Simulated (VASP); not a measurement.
# HfCuSiAs (P4/nmm) in VASP: single point with r2SCAN

Aim: the single point of HfCuSiAs with r2SCAN.

Everything below comes from runs of VASP 6.6.1. Logs are shortened: lines on timing, memory, paths and dates and some standing lists are left out, and cuts for length are marked.

**1. The cell of the first run**

It takes space group P4/nmm (No. 129, tetragonal). The conventional cell has a = 3.655 Å, b = 3.655 Å, c = 9.571 Å, α = 90.00°, β = 90.00°, γ = 90.00°. Within 3.7 Å of Hf (site symmetry 4mm) lie 4 As at 2.75 Å and 4 Si at 2.79 Å and 4 Cu at 3.24 Å and 4 Hf at 3.65 Å. Si (site symmetry -4m2) has 4 Si at 2.58 Å and 4 Hf at 2.79 Å within 3.4 Å. Within 3.3 Å of Cu (site symmetry -4m2) lie 4 As at 2.52 Å and 4 Cu at 2.58 Å and 4 Hf at 3.24 Å. As (site symmetry 4mm) has 4 Cu at 2.52 Å and 4 Hf at 2.75 Å within 3.3 Å.

**2. Single point, r2SCAN**

File POSCAR:

```
HfCuSiAs
1.0
    3.6546290000      0.0000000000      0.0000000000
    0.0000000000      3.6546290000      0.0000000000
    0.0000000000      0.0000000000      9.5714730000
Hf Si Cu As
2 2 2 2
Direct
    0.0000000000      0.5000000000      0.7800210000
    0.5000000000      0.0000000000      0.2199790000
    0.5000000000      0.5000000000      0.0000000000
    0.0000000000      0.0000000000      0.0000000000
    0.5000000000      0.5000000000      0.5000000000
    0.0000000000      0.0000000000      0.5000000000
    0.0000000000      0.5000000000      0.3185100000
    0.5000000000      0.0000000000      0.6814900000
```

File INCAR.step1:

```
ALGO = Normal ; EDIFF = 1E-4
ENCUT = 520 ; GGA = PE
ISMEAR = 0 ; LASPH = T
LCHARG = F ; LREAL = F
LWAVE = T ; NBANDS = 40
NELM = 100 ; PREC = Accurate
SIGMA = 0.1
```

File INCAR.step2:

```
ALGO = Normal ; EDIFF = 1E-7
ENCUT = 520 ; ISIF = 2
ISMEAR = 0 ; ISTART = 1
LASPH = T ; LCHARG = T
LELF = T ; LMIXTAU = T
LREAL = F ; LVHAR = T
LWAVE = F ; METAGGA = R2SCAN
NBANDS = 40 ; NELM = 100
PREC = Accurate ; SIGMA = 0.1
```

File KPOINTS:

```
k-points
0
Gamma
  6 6 2
```

Potentials or basis: VASP PAW PBE potentials, release 64 (Hf_pv, Si, Cu, As).

On the command line:

```
$ cat potpaw_PBE.64/Hf_pv/POTCAR potpaw_PBE.64/Si/POTCAR potpaw_PBE.64/Cu/POTCAR potpaw_PBE.64/As/POTCAR > POTCAR
$ cp INCAR.step1 INCAR
$ mpirun -np 1 vasp_std > vasp.out
$ cp INCAR.step2 INCAR
$ mpirun -np 1 vasp_std > vasp.out
```

OUTCAR:

```text
EDIFF = 1E-7
   ENCUT = 520
   ISIF = 2
   ISMEAR = 0
   ISTART = 1
   LASPH = T
   LREAL = F
   METAGGA = R2SCAN
   NELM = 100
   PREC = Accurate

 ion  position               nearest neighbor table
   1  0.000  0.500  0.780-   8 2.75   8 2.75   8 2.75   8 2.75   4 2.79   3 2.79   3 2.79   4 2.79
                             6 3.24   5 3.24   6 3.24   5 3.24
   2  0.500  0.000  0.220-   7 2.75   7 2.75   7 2.75   7 2.75   4 2.79   4 2.79   3 2.79   3 2.79
                             6 3.24   6 3.24   5 3.24   5 3.24
   3  0.500  0.500  0.000-   4 2.58   4 2.58   4 2.58   4 2.58   2 2.79   1 2.79   1 2.79   2 2.79

   4  0.000  0.000  0.000-   3 2.58   3 2.58   3 2.58   3 2.58   2 2.79   2 2.79   1 2.79   1 2.79

   5  0.500  0.500  0.500-   7 2.52   8 2.52   8 2.52   7 2.52   6 2.58   6 2.58   6 2.58   6 2.58
                             1 3.24   2 3.24   2 3.24   1 3.24
   6  0.000  0.000  0.500-   7 2.52   8 2.52   7 2.52   8 2.52   5 2.58   5 2.58   5 2.58   5 2.58
                             2 3.24   1 3.24   2 3.24   1 3.24
   7  0.000  0.500  0.319-   5 2.52   6 2.52   6 2.52   5 2.52   2 2.75   2 2.75   2 2.75   2 2.75

   8  0.500  0.000  0.681-   5 2.52   6 2.52   5 2.52   6 2.52   1 2.75   1 2.75   1 2.75   1 2.75

  LATTYP: Found a simple tetragonal cell.
 ALAT       =     3.6546290000
 C/A-ratio  =     2.6189999040

  Lattice vectors:

 A1 = (   3.6546290000,   0.0000000000,   0.0000000000)
 A2 = (   0.0000000000,   3.6546290000,   0.0000000000)
 A3 = (   0.0000000000,   0.0000000000,   9.5714730000)

Analysis of symmetry for initial positions (statically):
=====================================================================
 Subroutine PRICEL returns:
 Original cell was already a primitive cell.

 Routine SETGRP: Setting up the symmetry group for a
 simple tetragonal supercell.

 Subroutine GETGRP returns: Found 16 space group operations
 (whereof  8 operations were pure point group operations)
 out of a pool of 16 trial point group operations.

The static configuration has the point symmetry D_2d.
 The point group associated with its full space group is D_4h.

Analysis of symmetry for dynamics (positions and initial velocities):
=====================================================================
 Subroutine PRICEL returns:
 Original cell was already a primitive cell.

 Routine SETGRP: Setting up the symmetry group for a
 simple tetragonal supercell.

 Subroutine GETGRP returns: Found 16 space group operations
 (whereof  8 operations were pure point group operations)
 out of a pool of 16 trial point group operations.

The dynamic configuration has the point symmetry D_2d.
 The point group associated with its full space group is D_4h.

 Subroutine INISYM returns: Found 16 space group operations
 (whereof  8 operations are pure point group operations),
 and found     1 'primitive' translations

----------------------------------------------------------------------------------------

                                     Primitive cell

  volume of cell :     127.8396

  direct lattice vectors                    reciprocal lattice vectors
     3.654629000  0.000000000  0.000000000     0.273625586  0.000000000  0.000000000
     0.000000000  3.654629000  0.000000000     0.000000000  0.273625586  0.000000000
     0.000000000  0.000000000  9.571473000     0.000000000  0.000000000  0.104477127

  length of vectors
     3.654629000  3.654629000  9.571473000     0.273625586  0.273625586  0.104477127

  position of ions in fractional coordinates (direct lattice)
     0.000000000  0.500000000  0.780021000
     0.500000000  0.000000000  0.219979000
     0.500000000  0.500000000  0.000000000
     0.000000000  0.000000000  0.000000000
     0.500000000  0.500000000  0.500000000
     0.000000000  0.000000000  0.500000000
     0.000000000  0.500000000  0.318510000
     0.500000000  0.000000000  0.681490000

  ion indices of the primitive-cell ions
   primitive index   ion index
                 1           1
                 2           2
                 3           3
                 4           4
                 5           5
                 6           6
                 7           7
                 8           8

----------------------------------------------------------------------------------------

 KPOINTS: k-points

Automatic generation of k-mesh.
 Grid dimensions read from file:
 generate k-points for:    6    6    2

 Generating k-lattice:

  Cartesian coordinates                     Fractional coordinates (reciprocal lattice)
     0.045604264  0.000000000  0.000000000     0.166666667  0.000000000  0.000000000
     0.000000000  0.045604264  0.000000000     0.000000000  0.166666667  0.000000000
     0.000000000  0.000000000  0.052238563     0.000000000  0.000000000  0.500000000

  Length of vectors
     0.045604264  0.045604264  0.052238563

  Shift w.r.t. Gamma in fractional coordinates (k-lattice)
     0.000000000  0.000000000  0.000000000

 Subroutine IBZKPT returns following result:
 ===========================================

 Found     20 irreducible k-points:

 Following reciprocal coordinates:
            Coordinates               Weight
  0.000000  0.000000  0.000000      1.000000
  0.166667  0.000000  0.000000      4.000000
  0.333333  0.000000  0.000000      4.000000
  0.500000  0.000000  0.000000      2.000000
  0.166667  0.166667  0.000000      4.000000
  0.333333  0.166667  0.000000      8.000000
[... 12 lines left out ...]
  0.500000  0.333333  0.500000      4.000000
  0.500000  0.500000  0.500000      1.000000
   k-points           NKPTS =     20   k-points in BZ     NKDIM =     20   number of bands    NBANDS=     40
   number of dos      NEDOS =    301   number of ions     NIONS =      8
   total plane-waves  NPLWV =  56448
   dimension x,y,z NGX =    28 NGY =   28 NGZ =   72
   dimension x,y,z NGXF=    56 NGYF=   56 NGZF=  144
   ions per type =               2   2   2   2
   NGX,Y,Z   is equivalent  to a cutoff of  12.74, 12.74, 12.51 a.u.
   NGXF,Y,Z  is equivalent  to a cutoff of  25.47, 25.47, 25.01 a.u.
 SYSTEM =  unknown system
   PREC   = accura    normal or accurate (medium, high low for compatibility)
   ISTART =      1    job   : 0-new  1-cont  2-samecut
   ICHARG =      0    charge: 1-file 2-atom 10-const
   ISPIN  =      1    spin polarized calculation?
   LNONCOLLINEAR =      F non collinear calculations
   LSORBIT =      F    spin-orbit coupling
   LASPH  =      T    aspherical Exc in radial PAW
   ENCUT  =  520.0 eV  38.22 Ry    6.18 a.u.   6.80  6.80 17.80*2*pi/ulx,y,z
   NELM   =    100;   NELMIN=  2; NELMDL=  0     # of ELM steps
   EDIFF  = 0.1E-06   stopping-criterion for ELM
   LREAL  =      F    real-space projection
   EDIFFG = 0.1E-05   stopping-criterion for IOM
   NSW    =      0    number of steps for IOM
   IBRION =     -1    ionic relax: 0-MD 1-quasi-New 2-CG
   NFREE  =      0    steps in history (QN), initial steepest desc. (CG)
   ISIF   =      2    stress and relaxation
   ISYM   =      2    0-nonsym 1-usesym 2-fastsym
   POTIM  = 0.5000    time-step for ionic-motion
   TEBEG  =    0.0;   TEEND  =   0.0 temperature during run
   PSTRESS=    0.0 pullay stress
   NELECT =      60.0000    total number of electrons
   NUPDOWN=      -1.0000    fix difference up-down
   EMIN   =  10.00;   EMAX   =-10.00  energy-range for DOS
   EFERMI =   0.00;   METHOD = LEGACY
   ISMEAR =     0;   SIGMA  =   0.10  broadening in eV -4-tet -1-fermi 0-gaus
   EFERMI_NEDOS =   21; number of points for ismear=-14 and -15
   IALGO  =     38    algorithm
   IMIX   =      4    mixing-type and parameters
     AMIX     =   0.40;   BMIX     =  1.00
     AMIX_MAG =   1.60;   BMIX_MAG =  1.00
  volume/ion in A,a.u.               =      15.98       107.84
  Fermi-wavevector in a.u.,A,eV,Ry     =   1.272243  2.404191 22.022426  1.618603
  Thomas-Fermi vector in A             =   2.405132
   LORBIT       =      0    0 simple, 1 ext, 2 COOP (PROOUT), +10 PAW based schemes
   METAGGA = R2SCAN    functional components
   LHFCALC =     F    Hartree Fock is set to
   AEXX    =    0.0000 exact exchange contribution
   IVDW    =     0    specifies the selected vdW correction
   LEPSILON=     F    determine dielectric tensor
   LRPA    =     F    only Hartree local field effects (RPA)
 non-spin polarized calculation
 Gauss-broadening in eV      SIGMA  =   0.10
  energy-cutoff  :      520.00
  volume of cell :      127.84
 maximum number of plane-waves:      3492
 NGX is ok and might be reduce to    28
   NGX = 13   NGY = 13   NGZ = 35

 number of electron      60.0000042 magnetization

 Free energy of the ion-electron system (eV)
  ---------------------------------------------------
  ext. energy  EPLUGINS =         0.00000000
  ---------------------------------------------------
  free energy    TOTEN  =      -163.61322980 eV

  energy without entropy =     -163.59867989  energy(sigma->0) =     -163.60595485

 E-fermi :   7.6630     XC(G=0): -12.2975

 val. band max:        7.6369977987   @ k =   0.3333   0.0000   0.5000
 cond. band min:       7.7081280890   @ k =   0.3333   0.1667   0.0000
 fundamental gap:      0.0711302903
 Fermi energy:         7.6630064188

 k-point     1 :       0.0000    0.0000    0.0000
  band No.  band energies     occupation
      1     -24.6885      2.00000
      2     -24.6779      2.00000
      3     -24.6181      2.00000
      4     -24.6181      2.00000
      5     -24.6173      2.00000
      6     -24.6173      2.00000
[... 32 lines left out ...]
     39      11.4111      0.00000
     40      12.2834      0.00000

 k-point     2 :       0.1667    0.0000    0.0000
  band No.  band energies     occupation
      1     -24.6838      2.00000
      2     -24.6750      2.00000
      3     -24.6502      2.00000
      4     -24.6498      2.00000
      5     -24.6144      2.00000
      6     -24.6137      2.00000
[... 763 lines left out ...]
     39      12.0959      0.00000
     40      12.0959      0.00000

 k-point    20 :       0.5000    0.5000    0.5000
  band No.  band energies     occupation
      1     -24.7248      2.00000
      2     -24.7248      2.00000
      3     -24.7228      2.00000
      4     -24.7228      2.00000
      5     -24.6521      2.00000
      6     -24.6521      2.00000
[... 32 lines left out ...]
     39      11.8078      0.00000
     40      11.8078      0.00000

------------------------ aborting loop because EDIFF is reached ----------------------------------------

  FORCE on cell =-STRESS in cart. coord.  units (eV):
  Direction    XX          YY          ZZ          XY          YZ          ZX
  --------------------------------------------------------------------------------------
  -------------------------------------------------------------------------------------
  Total       -1.7748792     -1.7748792     -0.2014406      0.0000000      0.0000000      0.0000000
  in kB      -22.2440580    -22.2440580     -2.5245979      0.0000000      0.0000000      0.0000000
  external PRESSURE =     -15.6709046 kB  Pullay stress =       0.0000000 kB

 VOLUME and BASIS-vectors are now :
 -----------------------------------------------------------------------------
  energy-cutoff  :      520.00
  volume of cell :      127.84
      direct lattice vectors                 reciprocal lattice vectors
     3.654629000  0.000000000  0.000000000     0.273625586  0.000000000  0.000000000
     0.000000000  3.654629000  0.000000000     0.000000000  0.273625586  0.000000000
     0.000000000  0.000000000  9.571473000     0.000000000  0.000000000  0.104477127

 POSITION                                       TOTAL-FORCE (eV/Angst)
 -----------------------------------------------------------------------------------
      0.00000      1.82731      7.46595         0.000000     -0.000000      0.134139
      1.82731      0.00000      2.10552         0.000000     -0.000000     -0.134139
      1.82731      1.82731      0.00000         0.000000      0.000000      0.000000
      0.00000      0.00000      0.00000         0.000000      0.000000      0.000000
      1.82731      1.82731      4.78574        -0.000000     -0.000000      0.000000
      0.00000      0.00000      4.78574         0.000000      0.000000      0.000000
      0.00000      1.82731      3.04861         0.000000     -0.000000      0.180927
      1.82731      0.00000      6.52286         0.000000      0.000000     -0.180927
 -----------------------------------------------------------------------------------
    total drift:                                0.000000     -0.000000      0.000000

  FREE ENERGIE OF THE ION-ELECTRON SYSTEM (eV)
  ---------------------------------------------------
  free  energy   TOTEN  =      -163.6132297992 eV

  energy  without entropy=     -163.5986798920  energy(sigma->0) =     -163.60595485
```

Run time: 5.8 min. Hardware: 1 thread of Intel Xeon Platinum 8259CL at 2.50GHz (Skylake/Cascade Lake), shared host; peak memory 0.31 GiB.

Results:

- Free energy: -163.6132 eV
- Pressure: -1.6 GPa
- Largest force: 0.181 eV/Å
- Band gap on the k mesh: zero (bands 30 and 31 overlap by 0.47 eV)

Forces in eV/Å, atoms in the order of the input:
```
Hf   0.000  0.000  0.134
Hf   0.000  0.000 -0.134
Si   0.000  0.000  0.000
Si   0.000  0.000  0.000
Cu   0.000  0.000  0.000
Cu   0.000  0.000  0.000
As   0.000  0.000  0.181
As   0.000  0.000 -0.181
```

Caveat: the PAW data sets were made with another functional, which shifts forces and pressure a little; spin-orbit coupling is left out, which moves the levels of the heavy elements.
